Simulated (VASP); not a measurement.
# Ti3InC in VASP: further runs, part 2 of 2

VASP 6.6.1.

### 5 Single point, PBEsol (13.03 Å³/atom)

This run uses another cell than the first one, of 13.03 Å³/atom.

The input, INCAR:

```
  ALGO = Normal
  EDIFF = 1E-7
  ENCUT = 520
  GGA = PS
  ISIF = 2
  ISMEAR = 0
  LASPH = T
  LCHARG = T
  LELF = T
  LREAL = F
  LVHAR = T
  LWAVE = F
  NBANDS = 34
  NELM = 80
  PREC = Accurate
  SIGMA = 0.15
```

The input, KPOINTS:

```
k-points
0
Gamma
  10 10 10
```

The input, POSCAR:

```
Ti3InC
1.0
    4.1059636949      0.0000000000      0.0000000000
    0.0000000000      4.1059636949      0.0000000000
    0.0000000000      0.0000000000      3.8641224333
Ti In C
3 1 1
Direct
    0.5000000000      0.5000000000      0.0000000000
    0.5000000000      0.0000000000      0.5000000000
    0.0000000000      0.5000000000      0.5000000000
    0.0000000000      0.0000000000      0.0000000000
    0.5000000000      0.5000000000      0.5000000000
```

Potentials or basis: VASP PAW PBE potentials, release 64 (Ti_sv, In_d, C).

On the command line:

```
$ cat potpaw_PBE.64/Ti_sv/POTCAR potpaw_PBE.64/In_d/POTCAR potpaw_PBE.64/C/POTCAR > POTCAR
$ mpirun -np 1 vasp_std > vasp.out
```

OUTCAR:

```text
EDIFF = 1E-7
   ENCUT = 520
   GGA = PS
   ISIF = 2
   ISMEAR = 0
   LASPH = T
   LREAL = F
   NELM = 80
   PREC = Accurate

 ion  position               nearest neighbor table
   1  0.500  0.500  0.000-   5 1.93   5 1.93   2 2.82   2 2.82   3 2.82   3 2.82   2 2.82   2 2.82
                             3 2.82   3 2.82   4 2.90   4 2.90   4 2.90   4 2.90
   2  0.500  0.000  0.500-   5 2.05   5 2.05   1 2.82   1 2.82   4 2.82   1 2.82   4 2.82   1 2.82
                             4 2.82   4 2.82   3 2.90   3 2.90   3 2.90   3 2.90
   3  0.000  0.500  0.500-   5 2.05   5 2.05   1 2.82   1 2.82   4 2.82   4 2.82   4 2.82   1 2.82
                             4 2.82   1 2.82   2 2.90   2 2.90   2 2.90   2 2.90
   4  0.000  0.000  0.000-   2 2.82   3 2.82   2 2.82   3 2.82   3 2.82   3 2.82   2 2.82   2 2.82
                             1 2.90   1 2.90   1 2.90   1 2.90
   5  0.500  0.500  0.500-   1 1.93   1 1.93   3 2.05   2 2.05   2 2.05   3 2.05

  LATTYP: Found a simple tetragonal cell.
 ALAT       =     4.1059636949
 C/A-ratio  =     0.9411000000

  Lattice vectors:

 A1 = (   4.1059636949,   0.0000000000,   0.0000000000)
 A2 = (   0.0000000000,   4.1059636949,   0.0000000000)
 A3 = (   0.0000000000,   0.0000000000,   3.8641224333)

Analysis of symmetry for initial positions (statically):
[... 177 lines left out ...]

  energy without entropy =      -39.88610914  energy(sigma->0) =      -39.90484381

 E-fermi :  11.0124     XC(G=0): -12.7019

 val. band max:       10.9904362700   @ k =   0.5000   0.3000   0.1000
 cond. band min:      11.0179843369   @ k =   0.4000   0.2000   0.4000
 fundamental gap:      0.0275480669
 Fermi energy:        11.0124000709

 k-point     1 :       0.0000    0.0000    0.0000
  band No.  band energies     occupation
      1     -45.4491      2.00000
      2     -45.3247      2.00000
      3     -45.1261      2.00000
      4     -22.1000      2.00000
      5     -22.1000      2.00000
      6     -22.0881      2.00000
[... 877 lines left out ...]
     33      14.1217      0.00000
     34      14.5193      0.00000

 [... further k-points ...]
[... 5 lines left out ...]
  --------------------------------------------------------------------------------------
  -------------------------------------------------------------------------------------
  Total        8.0885487      8.0885487     17.2148218      0.0000000      0.0000000      0.0000000
  in kB      198.9299168    198.9299168    423.3816453      0.0000000      0.0000000      0.0000000
  external PRESSURE =     273.7471596 kB  Pullay stress =       0.0000000 kB

 VOLUME and BASIS-vectors are now :
 -----------------------------------------------------------------------------
  energy-cutoff  :      520.00
  volume of cell :       65.15
      direct lattice vectors                 reciprocal lattice vectors
     4.105963695  0.000000000  0.000000000     0.243548184  0.000000000  0.000000000
     0.000000000  4.105963695  0.000000000     0.000000000  0.243548184  0.000000000
     0.000000000  0.000000000  3.864122433     0.000000000  0.000000000  0.258790972

 POSITION                                       TOTAL-FORCE (eV/Angst)
 -----------------------------------------------------------------------------------
      2.05298      2.05298      0.00000         0.000000      0.000000      0.000000
      2.05298      0.00000      1.93206         0.000000      0.000000      0.000000
      0.00000      2.05298      1.93206         0.000000      0.000000      0.000000
      0.00000      0.00000      0.00000         0.000000      0.000000      0.000000
      2.05298      2.05298      1.93206         0.000000      0.000000      0.000000
 -----------------------------------------------------------------------------------
    total drift:                                0.000000     -0.000000     -0.000000

  FREE ENERGIE OF THE ION-ELECTRON SYSTEM (eV)
  ---------------------------------------------------
  free  energy   TOTEN  =       -39.9235784677 eV

  energy  without entropy=      -39.8861091436  energy(sigma->0) =      -39.90484381
```

OSZICAR:

```text
N       E                     dE             d eps       ncg     rms          rms(c)
DAV:   1     0.667012764382E+03    0.66701E+03   -0.25915E+04  8656   0.210E+03
DAV:   2     0.445506877928E+02   -0.62246E+03   -0.61046E+03  8580   0.580E+02
DAV:   3    -0.398101193822E+02   -0.84361E+02   -0.82744E+02 12942   0.196E+02
DAV:   4    -0.488998402362E+02   -0.90897E+01   -0.90118E+01 13834   0.564E+01
DAV:   5    -0.494052286235E+02   -0.50539E+00   -0.50510E+00 12348   0.118E+01    0.285E+01
DAV:   6    -0.398527624427E+02    0.95525E+01   -0.58693E+01 12432   0.534E+01    0.837E+00
DAV:   7    -0.402243806696E+02   -0.37162E+00   -0.90049E+00 12694   0.206E+01    0.679E+00
DAV:   8    -0.399352877976E+02    0.28909E+00   -0.33284E+00 11648   0.113E+01    0.438E+00
DAV:   9    -0.399210871401E+02    0.14201E-01   -0.39383E-01 11866   0.478E+00    0.160E+00
DAV:  10    -0.399229183418E+02   -0.18312E-02   -0.10929E-01 11978   0.208E+00    0.529E-01
DAV:  11    -0.399234453320E+02   -0.52699E-03   -0.30813E-02 11686   0.122E+00    0.133E-01
DAV:  12    -0.399235867373E+02   -0.14141E-03   -0.11913E-03 12522   0.300E-01    0.543E-02
DAV:  13    -0.399235851307E+02    0.16065E-05   -0.25083E-04 12542   0.132E-01    0.258E-02
DAV:  14    -0.399235796896E+02    0.54412E-05   -0.88041E-05 11390   0.638E-02    0.897E-03
DAV:  15    -0.399235784425E+02    0.12471E-05   -0.88509E-06 12238   0.242E-02    0.218E-03
DAV:  16    -0.399235784677E+02   -0.25284E-07   -0.53470E-07 10416   0.579E-03
   1 F= -.39923578E+02 E0= -.39904844E+02  d E =-.374693E-01
```

stdout:

```text
POSCAR found type information on POSCAR TiInC
 POSCAR found :  3 types and       5 ions
 scaLAPACK will be used
 -----------------------------------------------------------------------------
|                                                                             |
|                                                                             |
|     You enforced a specific xc type in the INCAR file but a different       |
|     I HOPE YOU KNOW WHAT YOU ARE DOING!                                     |
|                                                                             |
 -----------------------------------------------------------------------------

 LDA part: xc-table for (Slater+PW92), standard interpolation
 POSCAR, INCAR and KPOINTS ok, starting setup
 FFT: planning ... GRIDC
 FFT: planning ... GRID_SOFT
 FFT: planning ... GRID
 WAVECAR not read
 entering main loop
```

Wall time 3.1 min (1 thread of Intel Xeon 6975P-C (Granite Rapids), shared host); peak memory 0.36 GiB.

What came out:

| Quantity | Value |
| --- | --- |
| Free energy | -39.9236 eV |
| Pressure | 27.4 GPa |
| Band gap on the k mesh | zero (an odd number of electrons rules out a gap without spin polarisation) |

Caveat: the cell stands under pressure; the PAW data sets were made with another functional, which shifts forces and pressure a little; spin-orbit coupling is left out, which moves the levels of the heavy elements.

### 6 Overview

```tsv
cell	gap on the mesh (eV)	pressure (GPa)
a = 4.308 Å, 5 atoms	none	-10.3
a = 4.361 Å, 5 atoms	none	-14.1
a = 3.943, b = 3.943, c = 4.190 Å, 5 atoms	none	27.4
a = 4.106, b = 4.106, c = 3.864 Å, 5 atoms	none	27.4
```

Alike in all rows: task single point; level PBEsol; potentials or basis VASP PAW PBE potentials, release 64 (Ti_sv, In_d, C); no spin polarisation; k mesh 10 × 10 × 10; cutoff (eV) 520; smearing gaussian 0.15 eV.

Caveats: the PAW data sets were made with another functional, which shifts forces and pressure a little; spin-orbit coupling is left out, which moves the levels of the heavy elements; the cell stands under tension (at least some runs); the cell stands under pressure (at least some runs).

Total energies depend on the potentials used, so only differences within one code and one set of settings carry meaning.
